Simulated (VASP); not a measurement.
# SnAs (Fm-3m) in VASP: notebook

One crystal, SnAs, is run at these levels: PBEsol; tasks: relaxation of cell and atoms.

Everything below comes from runs of VASP 6.6.1. Logs are shortened: lines on timing, memory, paths and dates and some standing lists are left out, and cuts for length are marked.

### Step 1. Starting point

Symmetry: Fm-3m, No. 225, cubic system. Conventional cell: a = 5.681 Å, b = 5.681 Å, c = 5.681 Å, α = 90.00°, β = 90.00°, γ = 90.00°. Sn (site symmetry m-3m) has 6 As at 2.84 Å as nearest neighbours. As (site symmetry m-3m) is surrounded by 6 Sn at 2.84 Å.

### Step 2. Relaxation of cell and atoms, PBEsol

Input file INCAR:

```
PREC     = Accurate       # precision mode
ENCUT    = 350            # plane-wave cutoff, eV
EDIFF    = 1E-7           # SCF threshold, eV
ISMEAR   = 0              # smearing method
SIGMA    = 0.02           # smearing width, eV
LREAL    = F              # projectors in reciprocal space
LASPH    = T              # aspherical terms in the spheres
NELM     = 100            # most SCF steps
ALGO     = Normal         # electronic algorithm
ISIF     = 3              # what is computed and relaxed
LWAVE    = F              # write WAVECAR
LCHARG   = F              # write CHGCAR
GGA      = PS             # functional
IBRION   = 2              # ionic algorithm
NSW      = 80             # ionic steps
EDIFFG   = -0.002         # ionic threshold
```

Input file KPOINTS:

```
Automatic mesh
0
Gamma
  10 10 10
```

Input file POSCAR:

```
SnAs
1.0
    0.0000000000      2.8405000000      2.8405000000
    2.8405000000      0.0000000000      2.8405000000
    2.8405000000      2.8405000000      0.0000000000
Sn As
1 1
Direct
    0.0000000000      0.0000000000      0.0000000000
    0.5000000000      0.5000000000      0.5000000000
```

Potentials or basis: VASP PAW PBE potentials, release 64 (Sn_d, As).

The run is started by

```bash
cat potpaw_PBE.64/Sn_d/POTCAR potpaw_PBE.64/As/POTCAR > POTCAR
mpirun -np 1 vasp_std > vasp.out
```

OUTCAR:

```text
PREC = Accurate
   ENCUT = 350
   EDIFF = 1E-7
   ISMEAR = 0
   LREAL = F
   LASPH = T
   NELM = 100
   ISIF = 3
   GGA = PS
   IBRION = 2
   NSW = 80
   EDIFFG = -0.002

 ion  position               nearest neighbor table
   1  0.000  0.000  0.000-   2 2.84   2 2.84   2 2.84   2 2.84   2 2.84   2 2.84
   2  0.500  0.500  0.500-   1 2.84   1 2.84   1 2.84   1 2.84   1 2.84   1 2.84

  LATTYP: Found a face centered cubic cell.
 ALAT       =     5.6810000000

  Lattice vectors:

 A1 = (   0.0000000000,   2.8405000000,   2.8405000000)
 A2 = (   2.8405000000,   0.0000000000,   2.8405000000)
 A3 = (   2.8405000000,   2.8405000000,   0.0000000000)

Analysis of symmetry for initial positions (statically):
=====================================================================
 Subroutine PRICEL returns:
 Original cell was already a primitive cell.

 Routine SETGRP: Setting up the symmetry group for a
 face centered cubic supercell.

 Subroutine GETGRP returns: Found 48 space group operations
 (whereof 48 operations were pure point group operations)
 out of a pool of 48 trial point group operations.

The static configuration has the point symmetry O_h .

Analysis of symmetry for dynamics (positions and initial velocities):
=====================================================================
 Subroutine PRICEL returns:
 Original cell was already a primitive cell.

 Routine SETGRP: Setting up the symmetry group for a
 face centered cubic supercell.

 Subroutine GETGRP returns: Found 48 space group operations
 (whereof 48 operations were pure point group operations)
 out of a pool of 48 trial point group operations.

The dynamic configuration has the point symmetry O_h .

 Subroutine INISYM returns: Found 48 space group operations
 (whereof 48 operations are pure point group operations),
 and found     1 'primitive' translations

----------------------------------------------------------------------------------------

                                     Primitive cell

  volume of cell :      45.8368

  direct lattice vectors                    reciprocal lattice vectors
     0.000000000  2.840500000  2.840500000    -0.176025348  0.176025348  0.176025348
     2.840500000  0.000000000  2.840500000     0.176025348 -0.176025348  0.176025348
     2.840500000  2.840500000  0.000000000     0.176025348  0.176025348 -0.176025348

  length of vectors
     4.017073624  4.017073624  4.017073624     0.304884846  0.304884846  0.304884846

  position of ions in fractional coordinates (direct lattice)
     0.000000000  0.000000000  0.000000000
     0.500000000  0.500000000  0.500000000

  ion indices of the primitive-cell ions
   primitive index   ion index
                 1           1
                 2           2

----------------------------------------------------------------------------------------

 KPOINTS: Automatic mesh

Automatic generation of k-mesh.
 Grid dimensions read from file:
 generate k-points for:   10   10   10

 Generating k-lattice:

  Cartesian coordinates                     Fractional coordinates (reciprocal lattice)
    -0.017602535  0.017602535  0.017602535     0.100000000  0.000000000  0.000000000
     0.017602535 -0.017602535  0.017602535     0.000000000  0.100000000  0.000000000
     0.017602535  0.017602535 -0.017602535     0.000000000  0.000000000  0.100000000

  Length of vectors
     0.030488485  0.030488485  0.030488485

  Shift w.r.t. Gamma in fractional coordinates (k-lattice)
     0.000000000  0.000000000  0.000000000

 Subroutine IBZKPT returns following result:
 ===========================================

 Found     47 irreducible k-points:

 Following reciprocal coordinates:
            Coordinates               Weight
  0.000000  0.000000  0.000000      1.000000
  0.100000  0.000000  0.000000      8.000000
  0.200000  0.000000  0.000000      8.000000
  0.300000  0.000000  0.000000      8.000000
  0.400000  0.000000  0.000000      8.000000
  0.500000  0.000000  0.000000      4.000000
[... 16 lines left out ...]
  0.300000  0.300000  0.000000      6.000000
  0.400000  0.300000  0.000000     24.000000
 [... further k-points ...]
   k-points           NKPTS =     47   k-points in BZ     NKDIM =     47   number of bands    NBANDS=     13
   number of dos      NEDOS =    301   number of ions     NIONS =      2
   total plane-waves  NPLWV =  21952
   dimension x,y,z NGX =    28 NGY =   28 NGZ =   28
   dimension x,y,z NGXF=    56 NGYF=   56 NGZF=   56
   ions per type =               1   1
   NGX,Y,Z   is equivalent  to a cutoff of  11.59, 11.59, 11.59 a.u.
   NGXF,Y,Z  is equivalent  to a cutoff of  23.18, 23.18, 23.18 a.u.
 SYSTEM =  unknown system
   PREC   = accura    normal or accurate (medium, high low for compatibility)
   ISTART =      0    job   : 0-new  1-cont  2-samecut
   ICHARG =      2    charge: 1-file 2-atom 10-const
   ISPIN  =      1    spin polarized calculation?
   LNONCOLLINEAR =      F non collinear calculations
   LSORBIT =      F    spin-orbit coupling
   LASPH  =      T    aspherical Exc in radial PAW
   ENCUT  =  350.0 eV  25.72 Ry    5.07 a.u.   6.13  6.13  6.13*2*pi/ulx,y,z
   NELM   =    100;   NELMIN=  2; NELMDL= -5     # of ELM steps
   EDIFF  = 0.1E-06   stopping-criterion for ELM
   LREAL  =      F    real-space projection
   EDIFFG = -.2E-02   stopping-criterion for IOM
   NSW    =     80    number of steps for IOM
   IBRION =      2    ionic relax: 0-MD 1-quasi-New 2-CG
   NFREE  =      1    steps in history (QN), initial steepest desc. (CG)
   ISIF   =      3    stress and relaxation
   ISYM   =      2    0-nonsym 1-usesym 2-fastsym
   POTIM  = 0.5000    time-step for ionic-motion
   TEBEG  =    0.0;   TEEND  =   0.0 temperature during run
   PSTRESS=    0.0 pullay stress
   NELECT =      19.0000    total number of electrons
   NUPDOWN=      -1.0000    fix difference up-down
   EMIN   =  10.00;   EMAX   =-10.00  energy-range for DOS
   EFERMI =   0.00;   METHOD = LEGACY
   ISMEAR =     0;   SIGMA  =   0.02  broadening in eV -4-tet -1-fermi 0-gaus
   EFERMI_NEDOS =   21; number of points for ismear=-14 and -15
   IALGO  =     38    algorithm
   IMIX   =      4    mixing-type and parameters
     AMIX     =   0.40;   BMIX     =  1.00
     AMIX_MAG =   1.60;   BMIX_MAG =  1.00
  volume/ion in A,a.u.               =      22.92       154.66
  Fermi-wavevector in a.u.,A,eV,Ry     =   1.220641  2.306677 20.272193  1.489964
  Thomas-Fermi vector in A             =   2.355851
   LORBIT       =      0    0 simple, 1 ext, 2 COOP (PROOUT), +10 PAW based schemes
   GGA     = PS    functional components
   LHFCALC =     F    Hartree Fock is set to
   AEXX    =    0.0000 exact exchange contribution
   IVDW    =     0    specifies the selected vdW correction
   LEPSILON=     F    determine dielectric tensor
   LRPA    =     F    only Hartree local field effects (RPA)
 conjugate gradient relaxation of ions
 non-spin polarized calculation
 Gauss-broadening in eV      SIGMA  =   0.02
  energy-cutoff  :      350.00
  volume of cell :       45.84
 maximum number of plane-waves:       701
 NGX is ok and might be reduce to    28
   NGX = 13   NGY = 13   NGZ = 13

--------------------------------------- Ionic step        1  -------------------------------------------

 number of electron      18.9999994 magnetization

 Free energy of the ion-electron system (eV)
  ---------------------------------------------------
  ext. energy  EPLUGINS =         0.00000000
  ---------------------------------------------------
  free energy    TOTEN  =        -9.52599288 eV

  energy without entropy =       -9.52544850  energy(sigma->0) =       -9.52572069

------------------------ aborting loop because EDIFF is reached ----------------------------------------

  FORCE on cell =-STRESS in cart. coord.  units (eV):
  Direction    XX          YY          ZZ          XY          YZ          ZX
  --------------------------------------------------------------------------------------
  -------------------------------------------------------------------------------------
  Total        0.3493072      0.3493072      0.3493072     -0.0000000      0.0000000     -0.0000000
  in kB       12.2096635     12.2096635     12.2096635     -0.0000000      0.0000000     -0.0000000
  external PRESSURE =      12.2096635 kB  Pullay stress =       0.0000000 kB
[... 57 lines left out ...]
  energy  without entropy=       -9.5271825512  energy(sigma->0) =       -9.52745008

--------------------------------------- Ionic step        3  -------------------------------------------

 number of electron      19.0000005 magnetization

 Free energy of the ion-electron system (eV)
  ---------------------------------------------------
  ext. energy  EPLUGINS =         0.00000000
  ---------------------------------------------------
  free energy    TOTEN  =        -9.52872430 eV

  energy without entropy =       -9.52818682  energy(sigma->0) =       -9.52845556

 E-fermi :   7.1246     XC(G=0): -10.4933

 val. band max:        7.0903288426   @ k =  -0.3000   0.5000   0.2000
 cond. band min:       7.1275129656   @ k =   0.4000   0.2000   0.1000
 fundamental gap:      0.0371841229
 Fermi energy:         7.1246066012

 k-point     1 :       0.0000    0.0000    0.0000
  band No.  band energies     occupation
      1     -14.4662      2.00000
      2     -14.4662      2.00000
      3     -14.4550      2.00000
      4     -14.4550      2.00000
      5     -14.4550      2.00000
      6      -6.2419      2.00000
      7       4.3660      2.00000
      8       5.9059      2.00000
      9       5.9059      2.00000
     10       5.9059      2.00000
     11      12.4887      0.00000
     12      12.4887      0.00000
     13      12.4887      0.00000
[... 353 lines left out ...]
 k-point    24 :       0.4000    0.3000    0.0000
  band No.  band energies     occupation
      1     -14.5033      2.00000
      2     -14.4636      2.00000
      3     -14.4569      2.00000
      4     -14.4293      2.00000
      5     -14.4281      2.00000
      6      -4.3603      2.00000
      7       0.7640      2.00000
      8       3.3752      2.00000
      9       4.1271      2.00000
     10       4.5306      2.00000
     11      10.3615      0.00000
     12      13.0040      0.00000
     13      13.1649      0.00000

 [... further k-points ...]

------------------------ aborting loop because EDIFF is reached ----------------------------------------

  FORCE on cell =-STRESS in cart. coord.  units (eV):
  Direction    XX          YY          ZZ          XY          YZ          ZX
  --------------------------------------------------------------------------------------
  -------------------------------------------------------------------------------------
  Total       -0.0036842     -0.0036842     -0.0036842     -0.0000000     -0.0000000     -0.0000000
  in kB       -0.1267769     -0.1267769     -0.1267769     -0.0000000     -0.0000000     -0.0000000
  external PRESSURE =      -0.1267769 kB  Pullay stress =       0.0000000 kB
[... 17 lines left out ...]
  FREE ENERGIE OF THE ION-ELECTRON SYSTEM (eV)
  ---------------------------------------------------
  free  energy   TOTEN  =        -9.5287242970 eV

  energy  without entropy=       -9.5281868153  energy(sigma->0) =       -9.52845556

 reached required accuracy - stopping structural energy minimisation
```

Wall time 20 s (1 thread of Intel Xeon 6975P-C (Granite Rapids), shared host); peak memory 0.16 GiB.

Results:

```yaml
Free_energy: -9.5287 eV
Relaxed_volume: 23.28 Å³/atom
Relaxed_cell: a = 4.038 Å, b = 4.038 Å, c = 4.038 Å, α = 60.00°, β = 60.00°, γ = 60.00°
Space_group_after_relaxing_to_0.05_Å: Fm-3m (No. 225)
Energy_gained_by_relaxing: 1.4 meV/atom
Ionic_steps: 3
Pressure_after_relaxing: 0.0 GPa
Band_gap_on_the_k_mesh: none (metal or under the smearing width)
```

The path:
| step | energy change (eV) | largest force (eV/Å) | pressure (GPa) | volume (Å³) |
| --- | --- | --- | --- | --- |
| 1 | 0.0000 | 0.0000 | 1.22 | 45.84 |
| 2 | -0.0017 | 0.0000 | -0.71 | 47.01 |
| 3 | -0.0027 | 0.0000 | -0.01 | 46.56 |

Final structure:
```
Sn As
1.0
     0.00000    2.85535    2.85535
     2.85535    0.00000    2.85535
     2.85535    2.85535    0.00000
Sn As
1 1
Direct
  0.00000 0.00000 0.00000
  0.50000 0.50000 0.50000
```

Levels at points of the mesh, in eV from the Fermi level:
```
           k point  band 6  band 7  band 8  band 9  band 10  band 11  band 12  band 13
(0.00, 0.00, 0.00)  -13.37   -2.76   -1.22   -1.22    -1.22     5.36     5.36     5.36
(0.50, 0.00, 0.00)  -11.25   -8.68   -0.74   -0.74     0.71     1.22     1.22     2.28
(0.50, 0.50, 0.00)  -10.68   -6.02   -5.68   -3.46    -3.46     2.53     7.45     7.45
```

Caveat: the PAW data sets were made with another functional, which shifts forces and pressure a little. Zero-point motion and thermal expansion aren't in these numbers.

### Step 3. Relaxation of cell and atoms, PBEsol

This run uses another cell than the first one, of 23.28 Å³/atom, 1.016 times its volume.

INCAR is that of step 2.

KPOINTS is that of step 2.

Input file POSCAR:

```
SnAs                                    
1.0
   -0.0000000000      2.8553540383      2.8553540383
    2.8553540383      0.0000000000      2.8553540383
    2.8553540383      2.8553540383     -0.0000000000
  Sn              As            
     1     1
Direct
     0.0000000000000000    0.0000000000000000    0.0000000000000000
     0.5000000000000000    0.5000000000000000    0.5000000000000000
```

Potentials or basis: VASP PAW PBE potentials, release 64 (Sn_d, As).

The run is started by

```bash
cat potpaw_PBE.64/Sn_d/POTCAR potpaw_PBE.64/As/POTCAR > POTCAR
mpirun -np 1 vasp_std > vasp.out
```

Wall time 8.8 s (1 thread of Intel Xeon 6975P-C (Granite Rapids), shared host); peak memory 0.16 GiB.

The run converged. Its results:

* Free energy: -9.5300 eV
* Pressure after relaxing: 0.0 GPa
* Band gap on the k mesh: none (metal or under the smearing width)

Final structure:
```xyz
2
Lattice="0.0000 2.8554 2.8554 2.8554 0.0000 2.8554 2.8554 2.8554 0.0000" Properties=species:S:1:pos:R:3 pbc="T T T"
Sn    0.0000    0.0000    0.0000
As    2.8554    2.8554    2.8554
```

Levels at points of the mesh, in eV from the Fermi level:
| k point | band 7 | band 8 | band 9 | band 10 | band 11 | band 12 |
| --- | --- | --- | --- | --- | --- | --- |
| (0.00, 0.00, 0.00) | -2.76 | -1.22 | -1.22 | -1.22 | 5.36 | 5.36 |
| (0.50, 0.00, 0.00) | -8.68 | -0.74 | -0.74 | 0.71 | 1.22 | 1.22 |
| (0.50, 0.50, 0.00) | -6.02 | -5.68 | -3.46 | -3.46 | 2.53 | 7.45 |

Caveat: the relaxation stopped at its first step, so nothing moved; the PAW data sets were made with another functional, which shifts forces and pressure a little.
